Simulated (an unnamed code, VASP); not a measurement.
# NaCl in two plane-wave programs

Wanted: the spread between two codes on one cell, functional and k mesh.

Program: the unnamed code. Level of theory: plane waves, with VASP 6.6.1 beside it; single point at HSE06. Results are calculated unless marked as measured.

The database entry behind the starting cell differs from later determinations by our own check (an axis about 0.4 % short against later determinations), so it need not match the best structure at ambient conditions.

**1. Set-up**

The structure is cubic, space group Fm-3m (No. 225). Conventional cell: a = 5.563 Å, b = 5.563 Å, c = 5.563 Å, α = 90.00°, β = 90.00°, γ = 90.00°. Nearest to Cl lie 6 Na at 2.78 Å. Nearest to Na lie 6 Cl at 2.78 Å. Farther neighbours and most contacts between anions are not listed.

**2. The unnamed code: single point, HSE06**

The unnamed code runs on its default PAW (the set named soft_2) files.

A single point gives forces, pressure and levels at one fixed geometry, so differences don't come from the geometry; what else differs is listed under the comparison.

input.yaml

```yaml
crystal:
  lattice:
    - [0.0, 2.7816142209, 2.7816142209]
    - [2.7816142209, 0.0, 2.7816142209]
    - [2.7816142209, 2.7816142209, 0.0]
  atoms:
    - { symbol: Cl, position: [0.5, 0.5, 0.5] }
    - { symbol: Na, position: [0.0, 0.0, 0.0] }
hamiltonian:
  xc: { exchange: pbe, correlation: pbe, exx: { coeff: 0.25, omega: 0.2 } }
  pseudopotentials: { kind: paw }
kpoints:
  mp_grid: { grid: [4, 4, 4] }
scf:
  occupations: { method: gaussian, width: 0.05 }
  n_extra_bands: 4
output:
  forces: true
  stress: true
  eigenvalues: true
  write_density: true
  write_potential: true
  elf: true
  volumetric_format: npy
```

Started as:

```bash
dft run input.yaml --threads 4 --pin off --max-ram 9216MiB --backend cpu --events-out ev --progress --plain --runs-dir out
```

Numbers of over 12 decimals in the logs are rounded to 6 here.

Log:

```text
Warning: output.stress: scf.convergence.dr2_threshold = 1e-7 eV (the SCF's general default) is looser than the 2e-10 eV advised for a printed stress (1e-10 eV for each atom of the cell: 2). What an SCF threshold leaves in a stress goes as its square root, and in the free energy as the threshold itself, and one threshold admits the most on a small cell: [figures from the program's tests cut] Set scf.convergence.dr2_threshold to 2e-10 eV or tighter. The threshold is an SCF's pass mark: one that does not reach it within its budget of iterations ends unconverged, or closes short of it on a stop that the run arms, and scf.convergence.dr2_threshold's page says what that costs each kind of run
Warning: output.stress: scf.exx.energy_threshold = 1e-6 eV is looser than the 2e-8 eV advised for a stress under a hybrid functional (1e-8 eV for each atom of the cell: 2). Every SCF of the exchange loop can meet its threshold on dr2 while the loop round them stops early: no threshold on dr2 bounds what that leaves in the stress. Set scf.exx.energy_threshold to 2e-8 eV or tighter. The threshold is the loop's pass mark: a loop that does not reach it within its budget of cycles ends unconverged, and scf.exx.energy_threshold's page has the law
scf.n_extra_bands = 4 over 8 filled bands (N_el = 16.0): the run solves 12 bands
Engine: dft, x86_64-unknown-linux-gnu
Pseudopotentials: kind: paw
Pseudopotential: Cl, paw, valence charge 7, recommended cutoff 420 eV (normal), Cl.paw
Pseudopotential: Na, paw, valence charge 9, recommended cutoff 420 eV (normal), Na.paw
Functional definition: unnamed
  parameter a_1 = 0.25
  parameter omega_1 = 0.2/angstrom
  exchange = pbe_x + (-a_1)*pbe_x_sr(omega_1) + a_1*exact_x_sr(omega_1)
  correlation = pbe_c
Crystal: 2 atoms, lattice volume = 43.045 Å³
Basis set: ecut = 420 eV, 869 PW (Γ), exchange–correlation on 54×54×54 points (8 copies of the dense FFT grid, shifted against one another)
Bands: 12, of which v1, the nominal top of the filled ones, is band 8 counted from 1 (7 counted from 0)
Symmetry: 48 space group operations
Space group: Fm-3m (ITA 225), of the structure as read, at distance tolerance 3.5e-5 Å
k-points: 8 of 64
Non-local potential: Cl, projectors of the file, l = 0: 2, l = 1: 2, l = 2: 2
Non-local potential: Na, projectors of the file, l = 0: 3, l = 1: 2, l = 2: 1
PAW form: soft (Blöchl's): semilocal exchange-correlation on the pseudo side does not see the compensation charge
PAW frozen core: Cl, regenerated for the run's functional, and the local potential with it (the file was generated under x = pbe(κ = 0.804, μ = 0.219515), c = pbe(β = 0.066725))
PAW frozen core: Na, regenerated for the run's functional, and the local potential with it (the file was generated under x = pbe(κ = 0.804, μ = 0.219515), c = pbe(β = 0.066725))
PAW one-centre angular grid: Cl, 110 points (default); XC on 64 Gauss nodes
PAW one-centre angular grid: Na, 110 points (default); XC on 96 Gauss nodes
Initial density: superposition of atomic densities (neutral atoms: chi_scale 0, normalization atom), corrected by the library's trained network
Initial wavefunctions: pseudopotential atomic-orbital guess
Functional: x = pbe(κ = 0.804, μ = 0.219515), c = pbe(β = 0.066725), warm-up for x = pbe(κ = 0.804, μ = 0.219515) + 0.25 (exact − pbe) at short range (hse, ω = 0.2 Å⁻¹), c = pbe(β = 0.066725)
SCF iter   1: F=—  HF=-2569.533315 eV  |F-HF|=—  |Δ(HF+E_count)|=         —  Δρ=5.57e-4  dr2=1.68e-4  ethr=1.77e-3  ⟨swp⟩=2.0  Hψ=655  notcnv=0
preconditioner: auto → none  [insulator: Δε(μ)=5.260 eV  Ē_g=21.067 eV  σ=0.050 eV  W_gap=1.00  n_scr=14 (ndim 8)  ℏωp=21.2 eV  f_vac=0.022  D(μ)=0.00/eV (n_scr^D=0)]
iter 2 solved again at ethr=8.89e-9 eV; its pass at ethr=1.05e-6 eV (dr2=1.42e-6 eV) is discarded
SCF iter   2: F=-2569.533212 eV  HF=-2569.533217 eV  |F-HF|=5.50e-6  |Δ(HF+E_count)|=   9.81e-5  Δρ=7.74e-5  dr2=1.41e-6  ethr=8.89e-9  ⟨swp⟩=3.0  Hψ=391  notcnv=0
SCF 1 stopped early in 2 iterations: F = -2569.533212 eV  dr2 = 1.41e-6
  greatest PAW one-centre occupation: 0.999 electrons in one spin orbital (limit 2), on the Na atom at site 1 (counted from 0), in its partial waves of l = 0
Initial density: handed on by an earlier stage of this run
Initial wavefunctions: those handed on with the density
Functional: x = pbe(κ = 0.804, μ = 0.219515) + 0.25 (exact − pbe) at short range (hse, ω = 0.2 Å⁻¹), c = pbe(β = 0.066725)
Exchange kernel: α = 0.2500, screened, ω = 0.2000 Å⁻¹, Wigner–Seitz truncation, v(0) = 1099.5654 eV·Å³, q-mesh 4×4×4, nearest image of the exchange supercell L = 15.74 Å, pair-density grid 15×15×15, without the augmentation charges, whose exchange is taken in its separable form by FFT convolution over the k-point mesh (sized by the pseudopotential files, 24×24×24 at the most), smooth part of the exact exchange by density-matrix convolution
Frozen-core exchange: fock
SCF iter   1: F=—  HF=-2570.493544 eV  |F-HF|=—  |Δ(HF+E_count)|=         —  Δρ=4.97e-3  dr2=5.60e-3  ethr=8.82e-8  ⟨swp⟩=8.4  Hψ=516  notcnv=0
preconditioner: auto → none  [insulator: Δε(μ)=6.647 eV  Ē_g=15.654 eV  σ=0.050 eV  W_gap=1.00  n_scr=14 (ndim 8)  ℏωp=16.0 eV  f_vac=0.022  D(μ)=0.00/eV (n_scr^D=0)]
SCF iter   2: F=—  HF=-2570.490620 eV  |F-HF|=—  |Δ(HF+E_count)|=   2.92e-3  Δρ=1.39e-3  dr2=6.41e-4  ethr=8.82e-8  ⟨swp⟩=4.0  Hψ=279  notcnv=0
SCF iter   3: F=—  HF=-2570.492237 eV  |F-HF|=—  |Δ(HF+E_count)|=   1.62e-3  Δρ=6.89e-4  dr2=1.28e-4  ethr=8.82e-8  ⟨swp⟩=4.0  Hψ=268  notcnv=0
SCF iter   4: F=—  HF=-2570.492202 eV  |F-HF|=—  |Δ(HF+E_count)|=   3.51e-5  Δρ=1.41e-4  dr2=6.12e-6  ethr=8.82e-8  ⟨swp⟩=3.0  Hψ=225  notcnv=0
SCF iter   5: F=-2570.492203 eV  HF=-2570.492202 eV  |F-HF|=1.14e-6  |Δ(HF+E_count)|=   4.52e-7  Δρ=1.41e-5  dr2=8.51e-7  ethr=3.37e-8  ⟨swp⟩=2.1  Hψ=174  notcnv=0
SCF 2 stopped early in 5 iterations: F = -2570.492203 eV  dr2 = 8.51e-7
hybrid outer 1: dexx = +1.781e-3 eV, tail = 7.88e-6 eV
Exchange kernel: α = 0.2500, screened, ω = 0.2000 Å⁻¹, Wigner–Seitz truncation, v(0) = 1099.5654 eV·Å³, q-mesh 4×4×4, nearest image of the exchange supercell L = 15.74 Å, pair-density grid 15×15×15, without the augmentation charges, whose exchange is taken in its separable form by FFT convolution over the k-point mesh (sized by the pseudopotential files, 24×24×24 at the most), smooth part of the exact exchange by density-matrix convolution
Frozen-core exchange: fock
SCF iter   1: F=—  HF=-2570.492152 eV  |F-HF|=—  |Δ(HF+E_count)|=         —  Δρ=4.26e-5  dr2=4.33e-7  ethr=2.46e-7  ⟨swp⟩=4.6  Hψ=241  notcnv=0
preconditioner: auto → none  [insulator: Δε(μ)=6.682 eV  Ē_g=15.664 eV  σ=0.050 eV  W_gap=1.00  n_scr=14 (ndim 8)  ℏωp=16.0 eV  f_vac=0.033  D(μ)=0.00/eV (n_scr^D=0)]
SCF iter   2: F=-2570.492152 eV  HF=-2570.492152 eV  |F-HF|=4.88e-9  |Δ(HF+E_count)|=   1.80e-7  Δρ=5.44e-6  dr2=9.21e-9  ethr=2.43e-9  ⟨swp⟩=3.0  Hψ=220  notcnv=0
SCF 3 converged in 2 iterations: F = -2570.492152 eV  dr2 = 9.21e-9
  Residual-converged pass: ⟨swp⟩=3.0  Hψ=208  notcnv=0  max |occ|·‖R‖ = 2.4e-6 eV (tolerance 2.4e-6 eV)  dr2=9.20e-9  dr2_onsite=2.45e-9  max |Δocc| = 0.0e0
hybrid outer 2: dexx = +6.118e-8 eV, tail = 2.48e-8 eV, Δε = 2.75e-3 eV (about 2.33e-4 eV left of the loop's levels)
hybrid SCF converged: 2 outer / 7 inner (+2 warm-up), last move |dexx| = 6.12e-8 eV, tail = 2.48e-8 eV
Stability not checked: this state was not tested for a lower state beside it, because the functional holds exact exchange (a hybrid, or Hartree-Fock), whose exchange loop this test does not read (fock_operator; see scf.lower_state_search)
Free energy (F): -2570.492152 eV
Frozen-core exchange: fock
Harris-Foulkes:  -2570.492152 eV  (|F-HF|=4.88e-9)
Internal energy: -2570.492152 eV  (E = F + TS)
E sigma→0 (E₀):  -2570.492152 eV
Fermi energy:    3.759337 eV
--- Per-component energies (eV) ---
  E_band       = -267.626130
  E_kinetic    = 283.844572
  E_local      = -1511.322697  (includes V_loc(G=0)·N_el)
  E_nonlocal   = 143.701980
  E_hartree    = 533.233796
  E_xc         = -118.197783
  E_vxc        = -138.335881  (∫ρ·V_xc dr)
  E_exx        = -58.720727  (= α·E_x^exact, valence–valence)
  E_paw        = -893.813832  (= ΣΔE_a)
  E_vpaw       = 5.460341  (= ΣTr[D̂ρ^β])
  E_aug_tail   = 0.000065  (compensation charges beyond the density's cutoff)
  E_ewald      = -949.072402
  E_core_change = -0.145122  (= ΣΔE_core)
  E_smearing   = -0.000000  (= −TS)
  E_closure    = -0.000001  (closes the sum)
  Σ components = -2570.492152   (vs F -2570.492152, Δ=0.00e0)
--- Forces (eV/Å), atoms counted from 1 ---
  atom   1  Cl     0.00000000    -0.00000000     0.00000000
  atom   2  Na     0.00000000    -0.00000000     0.00000000
  max |Σ_I F_I| component: 2.08e-29 eV/Å
--- Stress (GPa, compression-positive) ---
        1.367826       0.000000       0.000000
        0.000000       1.367826       0.000000
        0.000000       0.000000       1.367826
  P = ⅓ Tr σ = 1.3678 GPa (13.678 kbar)
--- Band table (eV; the first three rows and the last of 8) ---
  k-point 0: bands = [... 4 lower, -13.5298, 0.4183, 0.4183, 0.4183, 7.1000, 13.0433, 13.0433, 13.0433]
  k-point 1: bands = [... 4 lower, -13.3326, -0.8021, 0.2588, 0.2588, 8.6127, 12.0017, 13.3971, 13.3971]
  k-point 2: bands = [... 4 lower, -13.1222, -1.7598, 0.1083, 0.1083, 9.1418, 12.9952, 12.9952, 13.0571]
  k-point 7: bands = [... 4 lower, -13.0429, -0.9409, -0.9409, -0.4357, 10.9616, 11.6794, 11.6794, 13.5631]
```

The job ended after 3 s (4 threads of Intel Xeon at 2.80GHz (Skylake/Cascade Lake), shared host; peak memory 0.6 GiB; 8.9 s of CPU time).

Reading the cycles: dr2 is the Hartree energy of the density residual (eV), the measure of convergence; HF is the Harris–Foulkes estimate of the energy, which meets the free energy F at convergence.

The run ends at a pressure of 1.37 GPa.

**3. VASP: single point, HSE06**

The same cell, functional, mesh and smearing now go to VASP, with its own data sets and cutoff.

Lines of VASP's logs that name or quote its potential files are left out.

INCAR

```
SYSTEM = NaCl
PREC = Accurate
ENCUT = 420
EDIFF = 1E-06
NELM = 100
ISMEAR = 0
SIGMA = 0.05
LREAL = .FALSE.
ALGO = Normal
LHFCALC = .TRUE.
AEXX = 0.25
GGA = PE
HFSCREEN = 0.2
LASPH = .TRUE.
NBANDS = 14
PRECFOCK = Fast
LWAVE = .FALSE.
LCHARG = .FALSE.
KPAR = 8
```

POSCAR

```
NaCl
1.0
    0.0000000000      2.7816142209      2.7816142209
    2.7816142209      0.0000000000      2.7816142209
    2.7816142209      2.7816142209      0.0000000000
Cl Na
1 1
Direct
    0.5000000000      0.5000000000      0.5000000000
    0.0000000000      0.0000000000      0.0000000000
```

KPOINTS

```
Automatic mesh
0
Gamma
4 4 4
0 0 0
```

The projector-augmented-wave data sets are Cl_GW and Na_sv_GW (PBE family, release 64).

Started as:

```bash
mpirun -np 8 vasp_std
```

Log:

```text
[banner, memory and clock lines left out]
running    8 mpi-ranks, on    1 nodes
 distrk:  each k-point on    1 cores,    8 groups
 distr:  one band on    1 cores,    1 groups

 POSCAR found type information on POSCAR ClNa
 POSCAR found :  2 types and       2 ions
|                                                                             |
|           W    W    AA    RRRRR   N    N  II  N    N   GGGG   !!!           |
|           W    W   A  A   R    R  NN   N  II  NN   N  G    G  !!!           |
|           W    W  A    A  R    R  N N  N  II  N N  N  G       !!!           |
|           W WW W  AAAAAA  RRRRR   N  N N  II  N  N N  G  GGG   !            |
|           WW  WW  A    A  R   R   N   NN  II  N   NN  G    G                |
|           W    W  A    A  R    R  N    N  II  N    N   GGGG   !!!           |
|                                                                             |
|     For optimal performance we recommend to set                             |
|       NCORE = 2 up to number-of-cores-per-socket                            |
|     NCORE specifies how many cores store one orbital (NPAR=cpu/NCORE).      |
|     This setting can greatly improve the performance of VASP for DFT.       |
|     The default, NCORE=1 might be grossly inefficient on modern             |
|     multi-core architectures or massively parallel machines. Do your        |
|     Unfortunately you need to use the default for GW and RPA                |
|     calculations (for HF NCORE is supported but not extensively tested      |
|     yet).                                                                   |
|                                                                             |

 LDA part: xc-table for (Slater+PW92), standard interpolation
 found WAVECAR, reading the header
 POSCAR, INCAR and KPOINTS ok, starting setup
 FFT: planning ... GRIDC
 FFT: planning ... GRID_SOFT
 FFT: planning ... GRID
 reading WAVECAR
 the WAVECAR file was read successfully
 initial charge from wavefunction
 entering main loop
       N       E                     dE             d eps       ncg     rms          rms(c)
DAV:   1    -0.992846272343E+01   -0.99285E+01   -0.12977E-01   236   0.381E+00    0.277E-01
DAV:   2    -0.992880804629E+01   -0.34532E-03   -0.44366E-03   322   0.110E+00    0.163E-01
DAV:   3    -0.992851816108E+01    0.28989E-03   -0.65256E-04   302   0.470E-01    0.871E-02
DAV:   4    -0.992847016960E+01    0.47991E-04   -0.67217E-05   296   0.137E-01    0.501E-02
DAV:   5    -0.992845590792E+01    0.14262E-04   -0.87755E-06   286   0.378E-02    0.299E-02
DAV:   6    -0.992845125600E+01    0.46519E-05   -0.24467E-06   260   0.144E-02    0.181E-02
DAV:   7    -0.992844983706E+01    0.14189E-05   -0.87706E-07   172   0.850E-03    0.110E-02
DAV:   8    -0.992844934246E+01    0.49460E-06   -0.58546E-07   166   0.725E-03
   1 F= -.99284493E+01 E0= -.99284493E+01  d E =-.328507E-23
```

OUTCAR, selected parts (step 3):

```text
ion  position               nearest neighbor table
   1  0.500  0.500  0.500-
   2  0.000  0.000  0.000-

  LATTYP: Found a face centered cubic cell.
 ALAT       =     5.5632284418

 Subroutine GETGRP returns: Found 48 space group operations
 (whereof 48 operations were pure point group operations)

The static configuration has the point symmetry O_h .

 Found      8 irreducible k-points:

   k-points           NKPTS =      8   k-points in BZ     NKDIM =     64   number of bands    NBANDS=     14

   dimension x,y,z NGX =    28 NGY =   28 NGZ =   28
   dimension x,y,z NGXF=    56 NGYF=   56 NGZF=   56

   ENCUT  =  420.0 eV  30.87 Ry    5.56 a.u.   6.57  6.57  6.57*2*pi/ulx,y,z

   NELECT =      16.0000    total number of electrons

 k-points in reciprocal lattice and weights: Automatic mesh
   0.00000000  0.00000000  0.00000000       0.016
   0.25000000  0.00000000  0.00000000       0.125
   0.50000000  0.00000000  0.00000000       0.062
   0.25000000  0.25000000  0.00000000       0.094
   0.50000000  0.25000000  0.00000000       0.375
  -0.25000000  0.25000000  0.00000000       0.188
   0.50000000  0.50000000  0.00000000       0.047
  -0.25000000  0.50000000  0.25000000       0.094

  exchange ACFDT corr.  =         0.00000000  see jH, gK, PRB 81, 115126

 average (electrostatic) potential at core
       1 -79.8873       2 -49.2251

 E-fermi :  -1.3666

 k-point     1 :       0.0000    0.0000    0.0000
  band No.  band energies     occupation
    ...
      4     -24.4977      2.00000
      5     -15.6640      2.00000
      6      -1.7110      2.00000
      7      -1.7110      2.00000
      8      -1.7110      2.00000
      9       4.9949      0.00000
     10      10.9204      0.00000
     11      10.9204      0.00000
     12      10.9204      0.00000
     13      13.2248      0.00000
    ...

 k-point     2 :       0.2500    0.0000    0.0000
  band No.  band energies     occupation
    ...
      4     -24.4984      2.00000
      5     -15.4674      2.00000
      6      -2.9277      2.00000
      7      -1.8705      2.00000
      8      -1.8705      2.00000
      9       6.4985      0.00000
     10       9.8822      0.00000
     11      11.2758      0.00000
     12      11.2758      0.00000
     13      13.2145      0.00000
    ...

 k-point     3 :       0.5000    0.0000    0.0000
  band No.  band energies     occupation
    ...
      4     -24.4992      2.00000
      5     -15.2577      2.00000
      6      -3.8836      2.00000
      7      -2.0210      2.00000
      8      -2.0210      2.00000
      9       7.0136      0.00000
     10      10.8742      0.00000
     11      10.8742      0.00000
     12      10.9545      0.00000
     13      15.2317      0.00000
    ...

  energy-cutoff  :      420.00
  volume of cell :       43.04
      direct lattice vectors                 reciprocal lattice vectors
     0.000000000  2.781614221  2.781614221    -0.179751741  0.179751741  0.179751741
     2.781614221  0.000000000  2.781614221     0.179751741 -0.179751741  0.179751741
     2.781614221  2.781614221  0.000000000     0.179751741  0.179751741 -0.179751741

 POSITION                                       TOTAL-FORCE (eV/Angst)
 -----------------------------------------------------------------------------------
      2.78161      2.78161      2.78161         0.000000     -0.000000     -0.000000
      0.00000      0.00000      0.00000        -0.000000      0.000000      0.000000
 -----------------------------------------------------------------------------------
    total drift:                               -0.000002     -0.000003     -0.000002

  FREE ENERGIE OF THE ION-ELECTRON SYSTEM (eV)
  ---------------------------------------------------
  free  energy   TOTEN  =        -9.9284493425 eV

  energy  without entropy=       -9.9284493425  energy(sigma->0) =       -9.92844934

[... 3 further parts left out ...]
```

The k-mesh is coarse for exact exchange; levels may shift by about 0.1 eV on a finer one.

**4. Differences**

Known differences besides the PAW data sets themselves: exact exchange at q = 0 is treated differently, which shows on coarse meshes; VASP keeps PBE cores, the unnamed code makes them for the functional; VASP takes a coarser grid for exact exchange (PRECFOCK = Fast). Total energies have different zeros and are not compared.

The two programs side by side:

```
              quantity  unnamed  VASP  difference
gap on the k mesh (eV)   6.682  6.706      -0.024
```

**5. What came out**

```
difference in gap on the k mesh (single point, HSE06) : -0.024 eV
```

In words: The difference in gap on the k mesh is -0.024 eV (single point, HSE06), within the 0.08 eV picked in this series as the mark of a large difference. How closely two codes agree says nothing of how well the functional describes the real material.

[Lines on the potential files, build, host, timing and source positions are cut from VASP's logs without a mark.]

[Logs are printed without paths, hosts, clocks, repeated set-up lines and the standing remarks that a program may print on its own settings, such as how far it seeks lower states.]

[Hosts, paths, dates, database ids (printed as entryN), source tags and the programs' standing remarks are cut or masked in the printed files.]
